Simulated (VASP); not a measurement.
# Band-edge properties of AgCl, part 5 of 6

Wanted: where the band edges of AgCl lie, how heavy the carriers are and how strain moves the gap. The start is a computed cell from the Materials Project.

VASP 6.6.1, plane waves and PAW; the level of theory is named at each step.

So far, least gap on mesh and path (eV): step 3 (bands on a dense mesh, LDA) 0.304; step 5 (bands with spin-orbit coupling, LDA, spin-orbit coupling) 0.215; step 8 (bands on the mesh of the strain series, LDA) 0.304; step 10 (bands of the strained cell, strain hydrostatic -0.5 %, LDA) 0.309.

## 12. Bands of the strained cell, strain hydrostatic 0.5 %

Level of this step: LDA; plane waves and PAW (Ag, Cl) (VASP).

INCAR

```
SYSTEM = AgCl
PREC = Accurate
ENCUT = 400
EDIFF = 1E-06
NELM = 100
ISMEAR = 0
SIGMA = 0.02
LREAL = .FALSE.
ALGO = Normal
GGA = CA
NBANDS = 21
LASPH = .TRUE.
LORBIT = 11
LWAVE = .FALSE.
LCHARG = .FALSE.
KPAR = 4
ISIF = 2
```

POSCAR

```
AgCl
1.0
    3.4511428650      0.0000000000      0.0000000000
    0.0000000000      3.4511428650      0.0000000000
    0.0000000000      0.0000000000      3.4511428650
Ag Cl
1 1
Direct
    0.0000000000      0.0000000000      0.0000000000
    0.5000000000      0.5000000000      0.5000000000
```

KPOINTS

```
Automatic mesh
0
Gamma
8 8 8
0 0 0
```

KPOINTS_OPT

```
Line mode
16
Line-mode
Reciprocal
  0.00000000   0.00000000   0.00000000 GAMMA
  0.00000000   0.50000000   0.00000000 X

  0.00000000   0.50000000   0.00000000 X
  0.50000000   0.50000000   0.00000000 M

  0.50000000   0.50000000   0.00000000 M
  0.00000000   0.00000000   0.00000000 GAMMA

  0.00000000   0.00000000   0.00000000 GAMMA
  0.50000000   0.50000000   0.50000000 R

  0.50000000   0.50000000   0.50000000 R
  0.00000000   0.50000000   0.00000000 X

  0.50000000   0.50000000   0.00000000 M
  0.50000000   0.50000000   0.50000000 R
```

The projector-augmented-wave data sets are Ag and Cl (LDA family, release 64).

Started as:

```sh
$ mpirun -np 4 vasp_std
```

The log of the run:

```text
[... set-up lines as in an earlier step ...]
 entering main loop
       N       E                     dE             d eps       ncg     rms          rms(c)
DAV:   1     0.874556345708E+02    0.87456E+02   -0.68655E+03  1510   0.618E+02
DAV:   2    -0.328902248723E+01   -0.90745E+02   -0.82121E+02  1713   0.171E+02
DAV:   3    -0.662818182845E+01   -0.33392E+01   -0.33187E+01  1784   0.332E+01
DAV:   4    -0.664742853604E+01   -0.19247E-01   -0.19244E-01  1663   0.283E+00
[...]
DAV:  10    -0.636812048596E+01   -0.97426E-05   -0.67697E-05  1655   0.583E-02    0.255E-02
DAV:  11    -0.636811866833E+01    0.18176E-05   -0.16703E-06  1710   0.957E-03    0.600E-03
DAV:  12    -0.636811856290E+01    0.10543E-06   -0.11030E-06  1195   0.602E-03
   1 F= -.63681186E+01 E0= -.63681186E+01  d E =-.431576E-28
 Start KPOINTS_OPT (optional k-point list driver)
k-point batch [1-35\96]
       N       E                     dE             ncg
DAV:   1     0.338927373491E+04   -0.10336E+05     1526
DAV:   2     0.151613013901E+03   -0.32377E+04     1713
DAV:   3     0.322009510596E+02   -0.11941E+03     1780
DAV:   4     0.315055393366E+02   -0.69541E+00     1646
DAV:   5     0.314978559890E+02   -0.76833E-02     1821
DAV:   6     0.314977394318E+02   -0.11656E-03     1660
DAV:   7     0.314977375725E+02   -0.18593E-05     1629
DAV:   8     0.314977374163E+02   -0.15611E-06     1123
[...]
k-point batch [71-96\96]
       N       E                     dE             ncg
DAV:   1     0.874454455015E+04   -0.13547E+05     1124
DAV:   2     0.639193672787E+04   -0.23526E+04     1358
DAV:   3     0.630571138017E+04   -0.86225E+02     1303
DAV:   4     0.630520968383E+04   -0.50170E+00     1241
DAV:   5     0.630520442359E+04   -0.52602E-02     1280
DAV:   6     0.630520434550E+04   -0.78083E-04     1280
DAV:   7     0.630520434431E+04   -0.11991E-05     1097
DAV:   8     0.630520434419E+04   -0.11233E-06      854
```

Run time: 11 s. Hardware: 4 MPI ranks of Intel Xeon Platinum 8488C (Sapphire Rapids), shared host; peak memory 0.6 GiB; 40 s of CPU time.

Parts of OUTCAR (step 12):

```text
  Total       -2.1268454     -2.1268454     -2.1268454     -0.0000000     -0.0000000     -0.0000000
  in kB      -82.9006029    -82.9006029    -82.9006029     -0.0000000     -0.0000000     -0.0000000
  external PRESSURE =     -82.9006029 kB  Pullay stress =       0.0000000 kB

  FREE ENERGIE OF THE ION-ELECTRON SYSTEM (eV)
  ---------------------------------------------------
  free  energy   TOTEN  =        -6.3681185629 eV

  energy  without entropy=       -6.3681185629  energy(sigma->0) =       -6.36811856

[... 3 parts as in an earlier step ...]

[... 1 further part left out ...]
[key lines of the parts left out:]
E-fermi :   3.6443
```

Electronic bands along the path, in eV, zero at the valence-band top; v1 is the highest filled band, c1 the lowest empty one:

```csv
point,v4,v3,v2,v1,c1,c2,c3,c4
Γ,-1.83,-1.47,-1.47,-1.47,0.30,9.30,9.30,13.22
0.53 of the way,-1.87,-1.80,-0.50,-0.50,2.41,8.15,9.30,10.99
X,-1.78,-1.46,0.00,0.00,4.63,5.24,9.30,9.79
0.53 of the way,-1.97,-1.51,-1.47,-0.38,3.67,6.67,9.16,10.75
M,-2.11,-2.11,-1.53,-0.84,2.56,8.61,8.61,10.44
0.47 of the way,-1.98,-1.65,-1.55,-0.40,3.60,7.32,9.22,10.83
Γ,-1.83,-1.47,-1.47,-1.47,0.30,9.30,9.30,13.22
0.47 of the way,-2.19,-1.88,-0.83,-0.83,3.63,8.38,8.38,9.79
R,-1.51,-0.19,-0.19,-0.19,4.57,4.57,4.57,6.36
0.47 of the way,-1.94,-1.74,-1.29,-0.17,3.76,6.55,6.61,11.57
X,-1.78,-1.46,0.00,0.00,4.63,5.24,9.30,9.79
jump to M,-2.11,-2.11,-1.53,-0.84,2.56,8.61,8.61,10.44
0.53 of the way,-1.52,-1.09,-1.09,-0.35,3.16,6.18,6.18,9.74
R,-1.51,-0.19,-0.19,-0.19,4.57,4.57,4.57,6.36
```

Of the projections kept (Ag, Cl), the largest for each band there; the rest of the weight can lie on other orbitals:

```csv
point,v4,v3,v2,v1,c1,c2,c3,c4
Γ,Ag 1.00,Cl 0.97,Cl 0.97,Cl 0.97,Ag 0.74,Ag 1.00,Ag 1.00,Ag 0.76
X,Ag 1.00,Ag 0.93,Cl 0.60,Cl 0.60,Ag 0.70,Ag 0.55,-,Ag 1.00
M,Ag 1.00,Ag 1.00,Ag 1.00,Cl 1.00,Ag 1.00,Ag 0.55,Ag 0.55,Ag 0.70
Γ,Ag 1.00,Cl 0.97,Cl 0.97,Cl 0.97,Ag 0.74,Ag 1.00,Ag 1.00,Ag 0.76
R,Ag 1.00,Ag 0.64,Ag 0.64,Ag 0.64,Ag 1.00,Ag 1.00,Ag 1.00,Ag 1.00
X,Ag 1.00,Ag 0.93,Cl 0.60,Cl 0.60,Ag 0.70,Ag 0.55,-,Ag 1.00
```

For the least gap on mesh and path, step 8 gave 0.304 eV; this run, with strain hydrostatic 0.5 %, gives 0.300 eV.

## 13. Strained cell, atoms relaxed, strain along x -0.5 %

Changes to INCAR since step 12:

```diff
@@ -10,3 +10,3 @@
 GGA = CA
-NBANDS = 21
+NBANDS = 15
 LASPH = .TRUE.
@@ -16,2 +16,5 @@
 KPAR = 4
+IBRION = 2
+NSW = 30
 ISIF = 2
+EDIFFG = -0.003
```

POSCAR

```
AgCl
1.0
    3.4168031350      0.0000000000      0.0000000000
    0.0000000000      3.4339730000      0.0000000000
    0.0000000000      0.0000000000      3.4339730000
Ag Cl
1 1
Direct
    0.0000000000      0.0000000000      0.0000000000
    0.5000000000      0.5000000000      0.5000000000
```

KPOINTS is that of step 12.

Started as:

```sh
$ mpirun -np 4 vasp_std
```

The log of the run:

```text
[... set-up lines as in an earlier step ...]
 entering main loop
       N       E                     dE             d eps       ncg     rms          rms(c)
DAV:   1     0.799986736522E+02    0.79999E+02   -0.74193E+03  2378   0.869E+02
DAV:   2    -0.398695651281E+01   -0.83986E+02   -0.77843E+02  2817   0.203E+02
DAV:   3    -0.666529964196E+01   -0.26783E+01   -0.26735E+01  2621   0.389E+01
DAV:   4    -0.668206753402E+01   -0.16768E-01   -0.16767E-01  2866   0.339E+00
[...]
DAV:   9    -0.640700394160E+01    0.35943E-03   -0.48242E-04  2768   0.376E-01    0.659E-02
DAV:  10    -0.640701528648E+01   -0.11345E-04   -0.77539E-05  2663   0.797E-02    0.282E-02
DAV:  11    -0.640701497337E+01    0.31311E-06   -0.92034E-07  2084   0.934E-03
   1 F= -.64070150E+01 E0= -.64070150E+01  d E =-.640701E+01
[...]
reached required accuracy - stopping structural energy minimisation
```

It took 6.2 s on 4 MPI ranks; peak memory 0.57 GiB.

OUTCAR, selected parts (step 13):

```text
  Total       -1.8803637     -1.9376263     -1.9376263      0.0000000      0.0000000     -0.0000000
  in kB      -74.7719561    -77.0489783    -77.0489783      0.0000000      0.0000000     -0.0000000
  external PRESSURE =     -76.2899709 kB  Pullay stress =       0.0000000 kB

 POSITION                                       TOTAL-FORCE (eV/Angst)
 -----------------------------------------------------------------------------------
      0.00000      0.00000      0.00000         0.000000      0.000000      0.000000
      1.70840      1.71699      1.71699         0.000000      0.000000      0.000000
 -----------------------------------------------------------------------------------
    total drift:                                0.000000      0.000000     -0.000000

  FREE ENERGIE OF THE ION-ELECTRON SYSTEM (eV)
  ---------------------------------------------------
  free  energy   TOTEN  =        -6.4070149734 eV

  energy  without entropy=       -6.4070149734  energy(sigma->0) =       -6.40701497

[... 1 part as in an earlier step ...]

[... 3 further parts left out ...]
[key lines of the parts left out:]
E-fermi :   3.9202
```

The run keeps the 16 symmetry operations of its start, so it cannot find a distortion of lower symmetry.

The forces vanish from the start, and no atom moves.

## 14. Bands of the strained cell, strain along x -0.5 %

Changes to INCAR since step 13:

```diff
@@ -10,3 +10,3 @@
 GGA = CA
-NBANDS = 15
+NBANDS = 21
 LASPH = .TRUE.
@@ -16,5 +16,2 @@
 KPAR = 4
-IBRION = 2
-NSW = 30
 ISIF = 2
-EDIFFG = -0.003
```

POSCAR is that of step 13.

KPOINTS is that of step 13.

KPOINTS_OPT

```
Line mode
16
Line-mode
Reciprocal
  0.00000000   0.00000000   0.00000000 GAMMA
  0.00000000   0.00000000   0.50000000 X

  0.00000000   0.00000000   0.50000000 X
  0.00000000   0.50000000   0.50000000 M

  0.00000000   0.50000000   0.50000000 M
  0.00000000   0.00000000   0.00000000 GAMMA

  0.00000000   0.00000000   0.00000000 GAMMA
  0.50000000   0.00000000   0.00000000 Z

  0.50000000   0.00000000   0.00000000 Z
  0.50000000   0.00000000   0.50000000 R

  0.50000000   0.00000000   0.50000000 R
  0.50000000   0.50000000   0.50000000 A

  0.50000000   0.50000000   0.50000000 A
  0.50000000   0.00000000   0.00000000 Z

  0.00000000   0.00000000   0.50000000 X
  0.50000000   0.00000000   0.50000000 R

  0.00000000   0.50000000   0.50000000 M
  0.50000000   0.50000000   0.50000000 A
```

Started as:

```sh
$ mpirun -np 4 vasp_std
```

The log of the run:

```text
[... set-up lines as in an earlier step ...]
 entering main loop
       N       E                     dE             d eps       ncg     rms          rms(c)
DAV:   1     0.903692911585E+02    0.90369E+02   -0.70220E+03  3214   0.626E+02
DAV:   2    -0.319740380289E+01   -0.93567E+02   -0.84250E+02  3706   0.172E+02
DAV:   3    -0.666160825057E+01   -0.34642E+01   -0.34403E+01  3828   0.339E+01
DAV:   4    -0.668205780318E+01   -0.20450E-01   -0.20447E-01  3498   0.289E+00
[...]
DAV:  10    -0.640701670579E+01   -0.82819E-05   -0.60338E-05  3435   0.560E-02    0.235E-02
DAV:  11    -0.640701506871E+01    0.16371E-05   -0.16657E-06  3705   0.102E-02    0.492E-03
DAV:  12    -0.640701498494E+01    0.83768E-07   -0.84557E-07  2230   0.544E-03
   1 F= -.64070150E+01 E0= -.64070150E+01  d E =-.925321E-24
 Start KPOINTS_OPT (optional k-point list driver)
k-point batch [1-75\144]
       N       E                     dE             ncg
DAV:   1     0.751623191167E+04   -0.18611E+05     3238
DAV:   2     0.582379571730E+03   -0.69339E+04     3615
DAV:   3     0.329802234136E+03   -0.25258E+03     3863
DAV:   4     0.328368495281E+03   -0.14337E+01     3480
DAV:   5     0.328352955135E+03   -0.15540E-01     3953
DAV:   6     0.328352726032E+03   -0.22910E-03     3654
DAV:   7     0.328352722361E+03   -0.36709E-05     3503
DAV:   8     0.328352722055E+03   -0.30679E-06     2379
k-point batch [76-144\144]
       N       E                     dE             ncg
DAV:   1     0.988551122057E+04   -0.35702E+05     3018
DAV:   2     0.372101704222E+04   -0.61645E+04     3557
DAV:   3     0.350921747658E+04   -0.21180E+03     3506
DAV:   4     0.350798925529E+04   -0.12282E+01     3304
DAV:   5     0.350797613144E+04   -0.13124E-01     3449
DAV:   6     0.350797593570E+04   -0.19573E-03     3406
DAV:   7     0.350797593266E+04   -0.30433E-05     2960
DAV:   8     0.350797593236E+04   -0.30071E-06     2191
```

Wall time 16 s (4 MPI ranks); peak memory 0.7 GiB.

From OUTCAR (step 14):

```text
  Total       -1.8828442     -1.9400842     -1.9400842      0.0000000      0.0000000     -0.0000000
  in kB      -74.8705900    -77.1467168    -77.1467168      0.0000000      0.0000000     -0.0000000
  external PRESSURE =     -76.3880079 kB  Pullay stress =       0.0000000 kB

  FREE ENERGIE OF THE ION-ELECTRON SYSTEM (eV)
  ---------------------------------------------------
  free  energy   TOTEN  =        -6.4070149849 eV

  energy  without entropy=       -6.4070149849  energy(sigma->0) =       -6.40701498

[... 2 parts as in an earlier step ...]

[... 2 further parts left out ...]
[key lines of the parts left out:]
E-fermi :   3.8825
```

Within 0.02 Å the cell has space group Pm-3m; at a tight tolerance a small distortion makes it P4/mmm.

## 15. Strained cell, atoms relaxed, strain along x 0.5 %

Changes to INCAR since step 14:

```diff
@@ -10,3 +10,3 @@
 GGA = CA
-NBANDS = 21
+NBANDS = 15
 LASPH = .TRUE.
@@ -16,2 +16,5 @@
 KPAR = 4
+IBRION = 2
+NSW = 30
 ISIF = 2
+EDIFFG = -0.003
```

Changes to POSCAR since step 14:

```diff
@@ -2,3 +2,3 @@
 1.0
-    3.4168031350      0.0000000000      0.0000000000
+    3.4511428650      0.0000000000      0.0000000000
     0.0000000000      3.4339730000      0.0000000000
```

KPOINTS is that of step 14.

Started as:

```sh
$ mpirun -np 4 vasp_std
```

The log of the run:

```text
[... set-up lines as in an earlier step ...]
 entering main loop
       N       E                     dE             d eps       ncg     rms          rms(c)
DAV:   1     0.806911605429E+02    0.80691E+02   -0.75901E+03  2402   0.878E+02
DAV:   2    -0.387304399605E+01   -0.84564E+02   -0.77974E+02  2775   0.203E+02
DAV:   3    -0.664693134290E+01   -0.27739E+01   -0.27676E+01  2684   0.392E+01
DAV:   4    -0.666510819671E+01   -0.18177E-01   -0.18176E-01  2782   0.350E+00
[...]
DAV:   9    -0.638798719106E+01    0.37787E-03   -0.49656E-04  2740   0.383E-01    0.682E-02
DAV:  10    -0.638799937665E+01   -0.12186E-04   -0.82055E-05  2670   0.816E-02    0.289E-02
DAV:  11    -0.638799907999E+01    0.29665E-06   -0.99240E-07  2021   0.100E-02
   1 F= -.63879991E+01 E0= -.63879991E+01  d E =-.638800E+01
[...]
reached required accuracy - stopping structural energy minimisation
```

Run time: 7 s. Hardware: 4 MPI ranks; peak memory 0.56 GiB.

OUTCAR, selected parts (step 15):

```text
  Total       -2.0612281     -2.0051501     -2.0051501      0.0000000      0.0000000      0.0000000
  in kB      -81.1483987    -78.9406659    -78.9406659      0.0000000      0.0000000      0.0000000
  external PRESSURE =     -79.6765768 kB  Pullay stress =       0.0000000 kB

 POSITION                                       TOTAL-FORCE (eV/Angst)
 -----------------------------------------------------------------------------------
      0.00000      0.00000      0.00000         0.000000      0.000000      0.000000
      1.72557      1.71699      1.71699         0.000000      0.000000      0.000000
 -----------------------------------------------------------------------------------
    total drift:                                0.000000      0.000000     -0.000000

  FREE ENERGIE OF THE ION-ELECTRON SYSTEM (eV)
  ---------------------------------------------------
  free  energy   TOTEN  =        -6.3879990800 eV

  energy  without entropy=       -6.3879990800  energy(sigma->0) =       -6.38799908

[... 2 parts as in an earlier step ...]

[... 2 further parts left out ...]
[key lines of the parts left out:]
E-fermi :   3.7127
```

The forces vanish from the start, and no atom moves.

## 16. Bands of the strained cell, strain along x 0.5 %

Changes to INCAR since step 15:

```diff
@@ -10,3 +10,3 @@
 GGA = CA
-NBANDS = 15
+NBANDS = 21
 LASPH = .TRUE.
@@ -16,5 +16,2 @@
 KPAR = 4
-IBRION = 2
-NSW = 30
 ISIF = 2
-EDIFFG = -0.003
```

POSCAR is that of step 15.

KPOINTS is that of step 15.

KPOINTS_OPT is that of step 14.

Started as:

```sh
$ mpirun -np 4 vasp_std
```

The log of the run:

```text
[... set-up lines as in an earlier step ...]
 entering main loop
       N       E                     dE             d eps       ncg     rms          rms(c)
DAV:   1     0.859148719293E+02    0.85915E+02   -0.70769E+03  3286   0.622E+02
DAV:   2    -0.342350608473E+01   -0.89338E+02   -0.80852E+02  3741   0.169E+02
DAV:   3    -0.664695215397E+01   -0.32234E+01   -0.32030E+01  3774   0.325E+01
DAV:   4    -0.666514433829E+01   -0.18192E-01   -0.18190E-01  3547   0.272E+00
[...]
DAV:  10    -0.638800095991E+01   -0.90095E-05   -0.64083E-05  3465   0.572E-02    0.246E-02
DAV:  11    -0.638799920548E+01    0.17544E-05   -0.16758E-06  3700   0.989E-03    0.549E-03
DAV:  12    -0.638799910783E+01    0.97647E-07   -0.98868E-07  2401   0.579E-03
   1 F= -.63879991E+01 E0= -.63879991E+01  d E =-.219504E-27
 Start KPOINTS_OPT (optional k-point list driver)
k-point batch [1-75\144]
       N       E                     dE             ncg
DAV:   1     0.747480216733E+04   -0.19126E+05     3174
DAV:   2     0.466787153571E+03   -0.70080E+04     3678
DAV:   3     0.205508423858E+03   -0.26128E+03     3780
DAV:   4     0.203979840138E+03   -0.15286E+01     3544
DAV:   5     0.203963000083E+03   -0.16840E-01     4011
DAV:   6     0.203962746224E+03   -0.25386E-03     3576
DAV:   7     0.203962742051E+03   -0.41731E-05     3567
DAV:   8     0.203962741715E+03   -0.33593E-06     2403
k-point batch [76-144\144]
       N       E                     dE             ncg
DAV:   1     0.957650249038E+04   -0.35615E+05     3002
DAV:   2     0.333223617780E+04   -0.62443E+04     3508
DAV:   3     0.310988139888E+04   -0.22235E+03     3481
DAV:   4     0.310858946723E+04   -0.12919E+01     3238
DAV:   5     0.310857561069E+04   -0.13857E-01     3461
DAV:   6     0.310857540534E+04   -0.20536E-03     3362
DAV:   7     0.310857540213E+04   -0.32061E-05     2981
DAV:   8     0.310857540181E+04   -0.31711E-06     2227
```

Run time: 13 s. Hardware: 4 MPI ranks; peak memory 0.69 GiB; 48 s of CPU time.

From OUTCAR (step 16):

```text
  Total       -2.0634363     -2.0073811     -2.0073811     -0.0000000      0.0000000      0.0000000
  in kB      -81.2353308    -79.0284986    -79.0284986     -0.0000000      0.0000000      0.0000000
  external PRESSURE =     -79.7641093 kB  Pullay stress =       0.0000000 kB

  FREE ENERGIE OF THE ION-ELECTRON SYSTEM (eV)
  ---------------------------------------------------
  free  energy   TOTEN  =        -6.3879991078 eV

  energy  without entropy=       -6.3879991078  energy(sigma->0) =       -6.38799911

[... 3 parts as in an earlier step ...]

[... 1 further part left out ...]
[key lines of the parts left out:]
E-fermi :   3.7729
```

Electronic bands along the path, in eV, zero at the valence-band top; v1 is the highest filled band, c1 the lowest empty one:

```csv
point,v4,v3,v2,v1,c1,c2,c3,c4
Γ,-1.85,-1.53,-1.49,-1.49,0.30,9.27,9.30,13.24
0.53 of the way,-1.89,-1.82,-0.52,-0.51,2.42,8.19,9.27,10.95
X,-1.80,-1.47,-0.01,0.00,4.62,5.29,9.26,9.72
0.47 of the way,-1.96,-1.51,-1.29,-0.32,3.97,6.32,9.32,10.53
M,-2.15,-2.15,-1.54,-0.88,2.58,8.63,8.63,10.44
0.47 of the way,-2.02,-1.68,-1.57,-0.42,3.62,7.34,9.26,10.84
Γ,-1.85,-1.53,-1.49,-1.49,0.30,9.27,9.30,13.24
0.53 of the way,-1.90,-1.82,-0.50,-0.50,2.43,8.15,9.28,11.03
Z,-1.80,-1.49,0.00,0.00,4.64,5.27,9.27,9.81
0.53 of the way,-1.99,-1.54,-1.49,-0.39,3.66,6.71,9.18,10.76
R,-2.14,-2.13,-1.55,-0.85,2.54,8.63,8.68,10.45
0.47 of the way,-1.54,-1.30,-1.29,-0.41,2.98,6.56,6.58,10.51
A,-1.52,-0.20,-0.20,-0.19,4.54,4.54,4.55,6.41
0.47 of the way,-1.97,-1.76,-1.31,-0.17,3.75,6.54,6.64,11.64
Z,-1.80,-1.49,0.00,0.00,4.64,5.27,9.27,9.81
jump to X,-1.80,-1.47,-0.01,0.00,4.62,5.29,9.26,9.72
0.47 of the way,-1.96,-1.51,-1.28,-0.31,3.94,6.33,9.31,10.49
R,-2.14,-2.13,-1.55,-0.85,2.54,8.63,8.68,10.45
jump to M,-2.15,-2.15,-1.54,-0.88,2.58,8.63,8.63,10.44
0.47 of the way,-1.53,-1.30,-1.30,-0.42,3.02,6.55,6.55,10.46
A,-1.52,-0.20,-0.20,-0.19,4.54,4.54,4.55,6.41
```

Of the projections kept (Ag, Cl), the largest for each band there; the rest of the weight can lie on other orbitals:

```csv
point,v4,v3,v2,v1,c1,c2,c3,c4
Γ,Ag 1.00,Cl 0.97,Cl 0.97,Cl 0.97,Ag 0.74,Ag 1.00,Ag 1.00,Ag 0.76
X,Ag 1.00,Ag 0.93,Cl 0.60,Cl 0.61,Ag 0.70,Ag 0.55,-,Ag 1.00
M,Ag 1.00,Ag 1.00,Ag 1.00,Cl 1.00,Ag 1.00,Ag 0.56,Ag 0.56,Ag 0.71
Γ,Ag 1.00,Cl 0.97,Cl 0.97,Cl 0.97,Ag 0.74,Ag 1.00,Ag 1.00,Ag 0.76
Z,Ag 1.00,Ag 0.93,Cl 0.60,Cl 0.60,Ag 0.70,Ag 0.55,-,Ag 1.00
R,Ag 1.00,Ag 1.00,Ag 1.00,Cl 1.00,Ag 1.00,Ag 0.55,Ag 0.55,Ag 0.70
```

Between step 8 and this run (strain along x 0.5 %) the value for the least gap on mesh and path moves from 0.304 eV to 0.298 eV.

## 17. Deformation of the gap

This step: gap under strain, LDA; plane waves and PAW (VASP 6.6.1).

The slopes are differences of the gaps above.

No new run; the numbers come from the runs before.

Linear strain along the axis, or along all three; slopes differ where strain splits an edge or moves it to another point. Gap under strain:

```csv
strain,gap at -0.5 % (eV),gap unstrained (eV),gap at +0.5 % (eV),slope under compression (eV per unit strain),slope under tension (eV per unit strain)
hydrostatic,0.3093,0.3043,0.3001,-1,-0.84
along x,0.2989,0.3043,0.298,1.08,-1.26
```

(Part 5 of 6 ends here.)

[Lines on the potential files, build, host, timing and source positions are cut from VASP's logs without a mark.]

[Logs are printed without paths, hosts, clocks, repeated set-up lines and the standing remarks that a program may print on its own settings, such as how far it seeks lower states.]

[Hosts, paths, dates, database ids (printed as entryN), source tags and the programs' standing remarks are cut or masked in the printed files.]

[In band tables of VASP the shares of atoms and orbitals are scaled to a sum of 1 inside the atoms' spheres.]
